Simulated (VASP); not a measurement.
# Tc (Fm-3m) in VASP: single point with PBEsol

Aim: the single point of Tc with PBEsol.

Everything below comes from runs of VASP 6.6.1. Logs are shortened: lines on timing, memory, paths and dates and some standing lists are left out, and cuts for length are marked.

## (1) The crystal as given

Symmetry: Fm-3m, No. 225, cubic system. The conventional cell has a = 3.900 Å, b = 3.900 Å, c = 3.900 Å, α = 90.00°, β = 90.00°, γ = 90.00°. Tc (site symmetry m-3m) is surrounded by 12 Tc at 2.76 Å.

This isn't the form of Tc at room conditions, which is hcp.

## (2) Single point, PBEsol

The input, INCAR:

```
ALGO = Normal
EDIFF = 1E-6
ENCUT = 520
GGA = PS
ISIF = 2
ISMEAR = 0
LASPH = T
LCHARG = F
LREAL = F
LWAVE = F
NBANDS = 12
NELM = 100
PREC = Accurate
SIGMA = 0.1
```

The input, KPOINTS:

```
k-points
0
Gamma
  8 8 8
```

The input, POSCAR:

```
Tc
1.0
    0.0000000000      1.9500000000      1.9500000000
    1.9500000000      0.0000000000      1.9500000000
    1.9500000000      1.9500000000      0.0000000000
Tc
1
Direct
    0.0000000000      0.0000000000      0.0000000000
```

Potentials or basis: VASP PAW PBE potentials, release 64 (Tc_pv).

The run is started by

```console
$ cat potpaw_PBE.64/Tc_pv/POTCAR > POTCAR
$ mpirun -np 1 vasp_std > vasp.out
```

OUTCAR:

```text
EDIFF = 1E-6
   ENCUT = 520
   GGA = PS
   ISIF = 2
   ISMEAR = 0
   LASPH = T
   LREAL = F
   NELM = 100
   PREC = Accurate

 ion  position               nearest neighbor table
   1  0.000  0.000  0.000-

  LATTYP: Found a face centered cubic cell.
 ALAT       =     3.9000000000

  Lattice vectors:

 A1 = (   0.0000000000,   1.9500000000,   1.9500000000)
 A2 = (   1.9500000000,   0.0000000000,   1.9500000000)
 A3 = (   1.9500000000,   1.9500000000,   0.0000000000)

Analysis of symmetry for initial positions (statically):
=====================================================================
 Subroutine PRICEL returns:
 Original cell was already a primitive cell.

 Routine SETGRP: Setting up the symmetry group for a
 face centered cubic supercell.

 Subroutine GETGRP returns: Found 48 space group operations
 (whereof 48 operations were pure point group operations)
 out of a pool of 48 trial point group operations.

The static configuration has the point symmetry O_h .

Analysis of symmetry for dynamics (positions and initial velocities):
=====================================================================
 Subroutine PRICEL returns:
 Original cell was already a primitive cell.

 Routine SETGRP: Setting up the symmetry group for a
 face centered cubic supercell.

 Subroutine GETGRP returns: Found 48 space group operations
 (whereof 48 operations were pure point group operations)
 out of a pool of 48 trial point group operations.

The dynamic configuration has the point symmetry O_h .

 Subroutine INISYM returns: Found 48 space group operations
 (whereof 48 operations are pure point group operations),
 and found     1 'primitive' translations

----------------------------------------------------------------------------------------

                                     Primitive cell

  volume of cell :      14.8297

  direct lattice vectors                    reciprocal lattice vectors
     0.000000000  1.950000000  1.950000000    -0.256410256  0.256410256  0.256410256
     1.950000000  0.000000000  1.950000000     0.256410256 -0.256410256  0.256410256
     1.950000000  1.950000000  0.000000000     0.256410256  0.256410256 -0.256410256

  length of vectors
     2.757716447  2.757716447  2.757716447     0.444115592  0.444115592  0.444115592

  position of ions in fractional coordinates (direct lattice)
     0.000000000  0.000000000  0.000000000

  ion indices of the primitive-cell ions
   primitive index   ion index
                 1           1

----------------------------------------------------------------------------------------

 KPOINTS: k-points

Automatic generation of k-mesh.
 Grid dimensions read from file:
 generate k-points for:    8    8    8

 Generating k-lattice:

  Cartesian coordinates                     Fractional coordinates (reciprocal lattice)
    -0.032051282  0.032051282  0.032051282     0.125000000  0.000000000  0.000000000
     0.032051282 -0.032051282  0.032051282     0.000000000  0.125000000  0.000000000
     0.032051282  0.032051282 -0.032051282     0.000000000  0.000000000  0.125000000

  Length of vectors
     0.055514449  0.055514449  0.055514449

  Shift w.r.t. Gamma in fractional coordinates (k-lattice)
     0.000000000  0.000000000  0.000000000

 Subroutine IBZKPT returns following result:
 ===========================================

 Found     29 irreducible k-points:

 Following reciprocal coordinates:
            Coordinates               Weight
  0.000000  0.000000  0.000000      1.000000
  0.125000  0.000000  0.000000      8.000000
  0.250000  0.000000  0.000000      8.000000
  0.375000  0.000000  0.000000      8.000000
  0.500000  0.000000  0.000000      4.000000
  0.125000  0.125000  0.000000      6.000000
[... 16 lines left out ...]
  0.500000  0.250000  0.125000     48.000000
 -0.375000  0.250000  0.125000     24.000000
 [... further k-points ...]
   k-points           NKPTS =     29   k-points in BZ     NKDIM =     29   number of bands    NBANDS=     12
   number of dos      NEDOS =    301   number of ions     NIONS =      1
   total plane-waves  NPLWV =  13824
   dimension x,y,z NGX =    24 NGY =   24 NGZ =   24
   dimension x,y,z NGXF=    48 NGYF=   48 NGZF=   48
   ions per type =               1
   NGX,Y,Z   is equivalent  to a cutoff of  14.47, 14.47, 14.47 a.u.
   NGXF,Y,Z  is equivalent  to a cutoff of  28.94, 28.94, 28.94 a.u.
 SYSTEM =  unknown system
   PREC   = accura    normal or accurate (medium, high low for compatibility)
   ISTART =      0    job   : 0-new  1-cont  2-samecut
   ICHARG =      2    charge: 1-file 2-atom 10-const
   ISPIN  =      1    spin polarized calculation?
   LNONCOLLINEAR =      F non collinear calculations
   LSORBIT =      F    spin-orbit coupling
   LASPH  =      T    aspherical Exc in radial PAW
   ENCUT  =  520.0 eV  38.22 Ry    6.18 a.u.   5.13  5.13  5.13*2*pi/ulx,y,z
   NELM   =    100;   NELMIN=  2; NELMDL= -5     # of ELM steps
   EDIFF  = 0.1E-05   stopping-criterion for ELM
   LREAL  =      F    real-space projection
   EDIFFG = 0.1E-04   stopping-criterion for IOM
   NSW    =      0    number of steps for IOM
   IBRION =     -1    ionic relax: 0-MD 1-quasi-New 2-CG
   NFREE  =      0    steps in history (QN), initial steepest desc. (CG)
   ISIF   =      2    stress and relaxation
   ISYM   =      2    0-nonsym 1-usesym 2-fastsym
   POTIM  = 0.5000    time-step for ionic-motion
   TEBEG  =    0.0;   TEEND  =   0.0 temperature during run
   PSTRESS=    0.0 pullay stress
   NELECT =      13.0000    total number of electrons
   NUPDOWN=      -1.0000    fix difference up-down
   EMIN   =  10.00;   EMAX   =-10.00  energy-range for DOS
   EFERMI =   0.00;   METHOD = LEGACY
   ISMEAR =     0;   SIGMA  =   0.10  broadening in eV -4-tet -1-fermi 0-gaus
   EFERMI_NEDOS =   21; number of points for ismear=-14 and -15
   IALGO  =     38    algorithm
   IMIX   =      4    mixing-type and parameters
     AMIX     =   0.40;   BMIX     =  1.00
     AMIX_MAG =   1.60;   BMIX_MAG =  1.00
  volume/ion in A,a.u.               =      14.83       100.08
  Fermi-wavevector in a.u.,A,eV,Ry     =   1.566792  2.960808 33.400086  2.454837
  Thomas-Fermi vector in A             =   2.669068
   LORBIT       =      0    0 simple, 1 ext, 2 COOP (PROOUT), +10 PAW based schemes
   GGA     = PS    functional components
   LHFCALC =     F    Hartree Fock is set to
   AEXX    =    0.0000 exact exchange contribution
   IVDW    =     0    specifies the selected vdW correction
   LEPSILON=     F    determine dielectric tensor
   LRPA    =     F    only Hartree local field effects (RPA)
 non-spin polarized calculation
 Gauss-broadening in eV      SIGMA  =   0.10
  energy-cutoff  :      520.00
  volume of cell :       14.83
 maximum number of plane-waves:       415
 NGX is ok and might be reduce to    24
   NGX = 11   NGY = 11   NGZ = 11

 number of electron      13.0000001 magnetization

 Free energy of the ion-electron system (eV)
  ---------------------------------------------------
  ext. energy  EPLUGINS =         0.00000000
  ---------------------------------------------------
  free energy    TOTEN  =       -11.14716943 eV

  energy without entropy =      -11.14080743  energy(sigma->0) =      -11.14398843

 E-fermi :  12.1245     XC(G=0): -13.7389

 val. band max:       12.1154678044   @ k =   0.5000   0.2500   0.0000
 cond. band min:      12.1450991985   @ k =   0.1250   0.1250   0.0000
 fundamental gap:      0.0296313940
 Fermi energy:        12.1245057681

 k-point     1 :       0.0000    0.0000    0.0000
  band No.  band energies     occupation
      1     -26.2588      2.00000
      2     -26.2588      2.00000
      3     -26.2588      2.00000
      4       4.6859      2.00000
      5      10.3650      2.00000
      6      10.3650      2.00000
      7      10.3650      2.00000
      8      12.8737      0.00000
      9      12.8737      0.00000
     10      26.0935      0.00000
     11      31.5195      0.00000
     12      31.5195      0.00000

 k-point     2 :       0.1250    0.0000    0.0000
  band No.  band energies     occupation
      1     -26.4348      2.00000
      2     -26.2813      2.00000
      3     -26.2813      2.00000
      4       5.3043      2.00000
      5      10.0399      2.00000
      6      10.6110      2.00000
      7      10.6110      2.00000
      8      12.7251      0.00000
      9      12.7251      0.00000
     10      27.1520      0.00000
     11      29.3605      0.00000
     12      32.5909      0.00000

 k-point     3 :       0.2500    0.0000    0.0000
  band No.  band energies     occupation
      1     -26.8472      2.00000
      2     -26.3353      2.00000
      3     -26.3353      2.00000
      4       6.5476      2.00000
      5       9.9429      2.00000
      6      10.7567      2.00000
      7      10.7567      2.00000
      8      13.0209      0.00000
      9      13.0209      0.00000
     10      26.4040      0.00000
     11      28.7945      0.00000
     12      35.3648      0.00000
[... 286 lines left out ...]
 k-point    23 :       0.5000    0.2500    0.1250
  band No.  band energies     occupation
      1     -27.1562      2.00000
      2     -26.6746      2.00000
      3     -26.4716      2.00000
      4       8.0281      2.00000
      5       9.1608      2.00000
      6       9.8146      2.00000
      7      11.8540      1.99987
      8      13.8473      0.00000
      9      16.9918      0.00000
     10      24.4538      0.00000
     11      28.0981      0.00000
     12      29.2147      0.00000

 k-point    24 :      -0.3750    0.2500    0.1250
  band No.  band energies     occupation
      1     -27.2469      2.00000
      2     -26.7141      2.00000
      3     -26.5070      2.00000
      4       7.9875      2.00000
      5       8.8934      2.00000
      6      10.6119      2.00000
      7      11.5316      2.00000
      8      14.5432      0.00000
      9      18.8158      0.00000
     10      21.8117      0.00000
     11      27.8104      0.00000
     12      29.0087      0.00000

 [... further k-points ...]

------------------------ aborting loop because EDIFF is reached ----------------------------------------

  FORCE on cell =-STRESS in cart. coord.  units (eV):
  Direction    XX          YY          ZZ          XY          YZ          ZX
  --------------------------------------------------------------------------------------
  -------------------------------------------------------------------------------------
  Total       -1.4362185     -1.4362185     -1.4362185     -0.0000000     -0.0000000      0.0000000
  in kB     -155.1662498   -155.1662498   -155.1662498     -0.0000000     -0.0000000      0.0000000
  external PRESSURE =    -155.1662498 kB  Pullay stress =       0.0000000 kB

 VOLUME and BASIS-vectors are now :
 -----------------------------------------------------------------------------
  energy-cutoff  :      520.00
  volume of cell :       14.83
      direct lattice vectors                 reciprocal lattice vectors
     0.000000000  1.950000000  1.950000000    -0.256410256  0.256410256  0.256410256
     1.950000000  0.000000000  1.950000000     0.256410256 -0.256410256  0.256410256
     1.950000000  1.950000000  0.000000000     0.256410256  0.256410256 -0.256410256

 POSITION                                       TOTAL-FORCE (eV/Angst)
 -----------------------------------------------------------------------------------
      0.00000      0.00000      0.00000         0.000000      0.000000      0.000000
 -----------------------------------------------------------------------------------
    total drift:                               -0.000000     -0.000000     -0.000000

  FREE ENERGIE OF THE ION-ELECTRON SYSTEM (eV)
  ---------------------------------------------------
  free  energy   TOTEN  =       -11.1471694275 eV

  energy  without entropy=      -11.1408074338  energy(sigma->0) =      -11.14398843
```

Run time: 3.8 s. Hardware: 1 thread of Intel Xeon Platinum 8488C (Sapphire Rapids), shared host; peak memory 0.14 GiB.

What came out:

```
Free energy            : -11.1472 eV
Pressure               : -15.5 GPa
Band gap on the k mesh : none (metal or under the smearing width)
```

Levels at points of the mesh, in eV from the Fermi level:
```
           k point  band 4  band 5  band 6  band 7  band 8  band 9  band 10  band 11
(0.00, 0.00, 0.00)   -7.44   -1.76   -1.76   -1.76    0.75    0.75    13.97    19.39
(0.50, 0.00, 0.00)   -5.41   -1.92   -1.92    1.13    2.70    2.70    10.30    13.61
(0.50, 0.50, 0.00)   -5.73   -5.16    2.64    3.25    3.25    3.66    12.76    12.76
```

Caveat: so large a pressure means that the cell lies far from this level's equilibrium, or that cutoff or potentials fall short; the potentials were made for another functional, which shifts forces and pressure.
